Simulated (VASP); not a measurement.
# SrLi2SnS4: Sr into a neighbouring Sr vacancy, part 2 of 2

Wanted: the minimum-energy path in SrLi2SnS4 for this move: Sr into a neighbouring Sr vacancy. The start is a cell from a database of measured crystal structures.

VASP 6.6.1, plane waves and PAW; the level of theory is named at each step.

So far. Step 3 (Relax the start): The run ended after 14 ionic steps, 0.366 eV below its first step, once the forces on the free atoms met EDIFFG = -0.05. Step 4 (Relax the end): The run ended after 14 ionic steps, 0.314 eV below its first step, once the forces on the free atoms met EDIFFG = -0.05.

## (5) Nudged elastic band

Images on a straight line between the ends relax across the path, while springs keep them spaced along it.

This cell carries charge -1, set by NELECT and balanced by a uniform background.

INCAR

```
SYSTEM = Sr3Li8Sn4S16
PREC = Normal
ENCUT = 280
EDIFF = 1E-05
NELM = 120
ISMEAR = 0
SIGMA = 0.05
LREAL = Auto
ALGO = Fast
GGA = PE
NELECT = 151
NBANDS = 102
ISPIN = 2
MAGMOM = 0 0 0 0 0 0 0 0 0 0 0 0.6 0 0 0 0 0 0 0 0 0 0 0 0.6 0 0 0 0.6 0 0 0
LWAVE = .FALSE.
LCHARG = .FALSE.
NCORE = 2
LASPH = .TRUE.
IMAGES = 3
SPRING = -5
IBRION = 1
POTIM = 0.3
NSW = 60
EDIFFG = -0.05
ISYM = 0
ISIF = 0
```

POSCAR

```
Sr3Li8Sn4S16
1.0
    0.0000000000      0.0000000000      8.0770974236
    6.7148965208     -6.7148965208      0.0000000000
    6.7148965208      6.7148965208     -8.0770974236
Sn Sr S Li
4 3 16 8
Direct
    0.9995742780      0.9998115790      0.9999751821
    0.9934673162      0.0001890079      0.5002372951
    0.5061114055      0.4999108961      0.9999165032
    0.4996192178      0.5000951183      0.5000286355
    0.5081328192      0.0000113627      0.4996581402
    0.9910658957      0.4997990163      0.0000282438
    0.9994864385      0.5003434273      0.4996878305
    0.6805148332      0.2946856991      0.0003239867
    0.6737565662      0.2941754872      0.4987368297
    0.1564242485      0.7833490600      0.0003733293
    0.1682234960      0.7924709566      0.4999347752
    0.6141035145      0.0003642792      0.2949194860
    0.6267984776      0.9997852505      0.7831458881
    0.1180345515      0.5003164125      0.2940618890
    0.1232132335      0.5005760530      0.7918851931
    0.6800975916      0.7051750671      0.9999788583
    0.6754858776      0.7060808061      0.5002323188
    0.1551147221      0.2163375605      0.9991568724
    0.1684282443      0.2081941498      0.5000051691
    0.0592701933      0.0013586561      0.2162761819
    0.0255232724      0.9995622851      0.7056891926
    0.5383849795      0.4994596495      0.2075066676
    0.5302881574      0.5002995418      0.7061961583
    0.4974935314      0.7547443712      0.2425624759
    0.4997881617      0.7576477659      0.7546345488
    0.9900683688      0.2421856556      0.2459291485
    0.0114723326      0.2456168942      0.7571061571
    0.4956494203      0.2450383812      0.2413596149
    0.4999553424      0.2411845614      0.7550582149
    0.9895783827      0.7585309065      0.2449956724
    0.0141573266      0.7548642636      0.7589773601
```

KPOINTS

```
Automatic mesh
0
Gamma
2 2 2
0 0 0
```

00/POSCAR

```
Sr3Li8Sn4S16
1.0
    0.0000000000      0.0000000000      8.0770974236
    6.7148965208     -6.7148965208      0.0000000000
    6.7148965208      6.7148965208     -8.0770974236
Sn Sr S Li
4 3 16 8
Direct
    0.9995742780      0.9998115790      0.9999751821
    0.9934673162      0.0001890079      0.5002372951
    0.5061114055      0.4999108961      0.9999165032
    0.4996192178      0.5000951183      0.5000286355
    0.5081328192      0.0000113627      0.4996581402
    0.9910658957      0.4997990163      0.0000282438
    0.9994864385      0.5003434273      0.4996878305
    0.6805148332      0.2946856991      0.0003239867
    0.6737565662      0.2941754872      0.4987368297
    0.1564242485      0.7833490600      0.0003733293
    0.1682234960      0.7924709566      0.4999347752
    0.6141035145      0.0003642792      0.2949194860
    0.6267984776      0.9997852505      0.7831458881
    0.1180345515      0.5003164125      0.2940618890
    0.1232132335      0.5005760530      0.7918851931
    0.6800975916      0.7051750671      0.9999788583
    0.6754858776      0.7060808061      0.5002323188
    0.1551147221      0.2163375605      0.9991568724
    0.1684282443      0.2081941498      0.5000051691
    0.0592701933      0.0013586561      0.2162761819
    0.0255232724      0.9995622851      0.7056891926
    0.5383849795      0.4994596495      0.2075066676
    0.5302881574      0.5002995418      0.7061961583
    0.4974935314      0.7547443712      0.2425624759
    0.4997881617      0.7576477659      0.7546345488
    0.9900683688      0.2421856556      0.2459291485
    0.0114723326      0.2456168942      0.7571061571
    0.4956494203      0.2450383812      0.2413596149
    0.4999553424      0.2411845614      0.7550582149
    0.9895783827      0.7585309065      0.2449956724
    0.0141573266      0.7548642636      0.7589773601
```

01/POSCAR

```
Sr3Li8Sn4S16
1.0
    0.0000000000      0.0000000000      8.0770974236
    6.7148965208     -6.7148965208      0.0000000000
    6.7148965208      6.7148965208     -8.0770974236
Sn Sr S Li
4 3 16 8
Direct
    0.9976765172      0.9998036632      1.0000874954
    0.9949880801      0.0000683682      0.5003544216
    0.5042714830      0.4999984374      0.9999301724
    0.5014044848      0.5000902451      0.5001530401
    0.5081709906      0.0000697441      0.3748278956
    0.9930984232      0.4998749732      0.0001947730
    0.9972189986      0.5001866532      0.4997692538
    0.6788907033      0.2945633204      0.0001443824
    0.6753309480      0.2943584775      0.4990513858
    0.1592303065      0.7855943062      0.0003745898
    0.1653483822      0.7900882912      0.5002896802
    0.6172032697      0.0001061667      0.2921718605
    0.6234406625      0.9996981176      0.7860990392
    0.1194772172      0.5002535754      0.2937349894
    0.1217693283      0.5005627734      0.7925390689
    0.6787440836      0.7055074370      1.0000311388
    0.6767019353      0.7059192038      0.5002835492
    0.1582025643      0.2142147594      0.9994420366
    0.1653074332      0.2102088929      0.5001169872
    0.0500635173      0.0012198187      0.2135349840
    0.0340206865      0.9997093438      0.7085502786
    0.5361058094      0.4993597517      0.2071152732
    0.5325419124      0.5001767615      0.7066799092
    0.4980564920      0.7553524503      0.2457031836
    0.4990825072      0.7566965618      0.7516294167
    0.9954907998      0.2431828644      0.2489298830
    0.0059718326      0.2448879796      0.7541571204
    0.4963548824      0.2440586437      0.2446961806
    0.4991118580      0.2421026184      0.7515524982
    0.9953948555      0.7576154803      0.2484702124
    0.0079045225      0.7559090860      0.7557033589
```

02/POSCAR

```
Sr3Li8Sn4S16
1.0
    0.0000000000      0.0000000000      8.0770974236
    6.7148965208     -6.7148965208      0.0000000000
    6.7148965208      6.7148965208     -8.0770974236
Sn Sr S Li
4 3 16 8
Direct
    0.9957787563      0.9997957473      1.0001998087
    0.9965088440     -0.0000522715      0.5004715480
    0.5024315605      0.5000859787      0.9999438416
    0.5031897519      0.5000853720      0.5002774446
    0.5082091620      0.0001281254      0.2499976511
    0.9951309507      0.4999509302      0.0003613022
    0.9949515586      0.5000298792      0.4998506770
    0.6772665734      0.2944409418     -0.0000352219
    0.6769053299      0.2945414678      0.4993659420
    0.1620363645      0.7878395523      0.0003758502
    0.1624732684      0.7877056257      0.5006445852
    0.6203030250     -0.0001519457      0.2894242350
    0.6200828474      0.9996109847      0.7890521902
    0.1209198830      0.5001907382      0.2934080898
    0.1203254230      0.5005494939      0.7931929446
    0.6773905755      0.7058398068      1.0000834193
    0.6779179930      0.7057576015      0.5003347796
    0.1612904064      0.2120919582      0.9997272008
    0.1621866220      0.2122236360      0.5002288054
    0.0408568412      0.0010809813      0.2107937861
    0.0425181005      0.9998564026      0.7114113645
    0.5338266394      0.4992598538      0.2067238788
    0.5347956675      0.5000539812      0.7071636600
    0.4986194526      0.7559605294      0.2488438914
    0.4983768527      0.7557453577      0.7486242846
    1.0009132309      0.2441800731      0.2519306175
    0.0004713326      0.2441590650      0.7512080837
    0.4970603446      0.2430789062      0.2480327463
    0.4982683737      0.2430206754      0.7480467814
    1.0012113283      0.7567000540      0.2519447523
    0.0016517184      0.7569539084      0.7524293577
```

03/POSCAR

```
Sr3Li8Sn4S16
1.0
    0.0000000000      0.0000000000      8.0770974236
    6.7148965208     -6.7148965208      0.0000000000
    6.7148965208      6.7148965208     -8.0770974236
Sn Sr S Li
4 3 16 8
Direct
    0.9938809954      0.9997878314      1.0003121219
    0.9980296080     -0.0001729113      0.5005886745
    0.5005916380      0.5001735200      0.9999575108
    0.5049750190      0.5000804988      0.5004018492
    0.5082473334      0.0001865068      0.1251674066
    0.9971634782      0.5000268872      0.0005278313
    0.9926841187      0.4998731051      0.4999321002
    0.6756424436      0.2943185632     -0.0002148262
    0.6784797117      0.2947244582      0.4996804982
    0.1648424225      0.7900847984      0.0003771107
    0.1595981546      0.7853229603      0.5009994902
    0.6234027802     -0.0004100582      0.2866766095
    0.6167250324      0.9995238518      0.7920053412
    0.1223625487      0.5001279010      0.2930811901
    0.1188815178      0.5005362144      0.7938468204
    0.6760370674      0.7061721767      1.0001356997
    0.6791340507      0.7055959992      0.5003860101
    0.1643782486      0.2099691570      1.0000123651
    0.1590658108      0.2142383791      0.5003406236
    0.0316501652      0.0009421439      0.2080525882
    0.0510155146      1.0000034614      0.7142724504
    0.5315474694      0.4991599560      0.2063324844
    0.5370494225      0.4999312009      0.7076474108
    0.4991824133      0.7565686085      0.2519845992
    0.4976711982      0.7547941536      0.7456191524
    1.0063356619      0.2451772818      0.2549313520
   -0.0050291674      0.2434301504      0.7482590471
    0.4977658067      0.2420991688      0.2513693120
    0.4974248894      0.2439387324      0.7445410646
    1.0070278011      0.7557846278      0.2554192922
   -0.0046010856      0.7579987309      0.7491553564
```

04/POSCAR

```
Sr3Li8Sn4S16
1.0
    0.0000000000      0.0000000000      8.0770974236
    6.7148965208     -6.7148965208      0.0000000000
    6.7148965208      6.7148965208     -8.0770974236
Sn Sr S Li
4 3 16 8
Direct
    0.9919832346      0.9997799156      1.0004244352
    0.9995503719     -0.0002935510      0.5007058010
    0.4987517155      0.5002610613      0.9999711800
    0.5067602860      0.5000756256      0.5005262537
    0.5082855048      0.0002448882      0.0003371620
    0.9991960057      0.5001028441      0.0006943605
    0.9904166788      0.4997163310      0.5000135235
    0.6740183137      0.2941961845     -0.0003944305
    0.6800540935      0.2949074485      0.4999950543
    0.1676484805      0.7923300446      0.0003783712
    0.1567230408      0.7829402949      0.5013543952
    0.6265025354     -0.0006681706      0.2839289840
    0.6133672173      0.9994367189      0.7949584923
    0.1238052144      0.5000650639      0.2927542905
    0.1174376126      0.5005229348      0.7945006962
    0.6746835594      0.7065045466      1.0001879802
    0.6803501084      0.7054343969      0.5004372405
    0.1674660908      0.2078463559      1.0002975293
    0.1559449997      0.2162531222      0.5004524417
    0.0224434892      0.0008033065      0.2053113903
    0.0595129286      1.0001505201      0.7171335364
    0.5292682993      0.4990600582      0.2059410900
    0.5393031775      0.4998084206      0.7081311617
    0.4997453739      0.7571766876      0.2551253069
    0.4969655437      0.7538429495      0.7426140203
    1.0117580930      0.2461744906      0.2579320865
   -0.0105296674      0.2427012358      0.7453100104
    0.4984712688      0.2411194313      0.2547058777
    0.4965814050      0.2448567894      0.7410353479
    1.0128442739      0.7548692016      0.2588938322
   -0.0108538897      0.7590435533      0.7458813552
```

The projector-augmented-wave data sets are Sn, Sr_sv, S and Li (PBE family, release 64).

Command:

```sh
mpirun -np 6 vasp_std
```

It took 2.4 h on 6 MPI ranks of Intel Xeon 6975P-C (Granite Rapids), shared host; peak memory 2.2 GiB.

The band used up its steps before its forces met the threshold, so no barrier is taken from it.

## (6) Summary of results

- result: none

In words: The session ends without its result: «nudged elastic band» at charge -1 used up its steps.

[Lines on the potential files, build, host, timing and source positions are cut from VASP's logs without a mark.]

[Logs are printed without paths, hosts, clocks, repeated set-up lines and the standing remarks that a program may print on its own settings, such as how far it seeks lower states.]

[Hosts, paths, dates, database ids (printed as entryN), source tags and the programs' standing remarks are cut or masked in the printed files.]

[Runs that stopped without an error message from VASP are left out.]
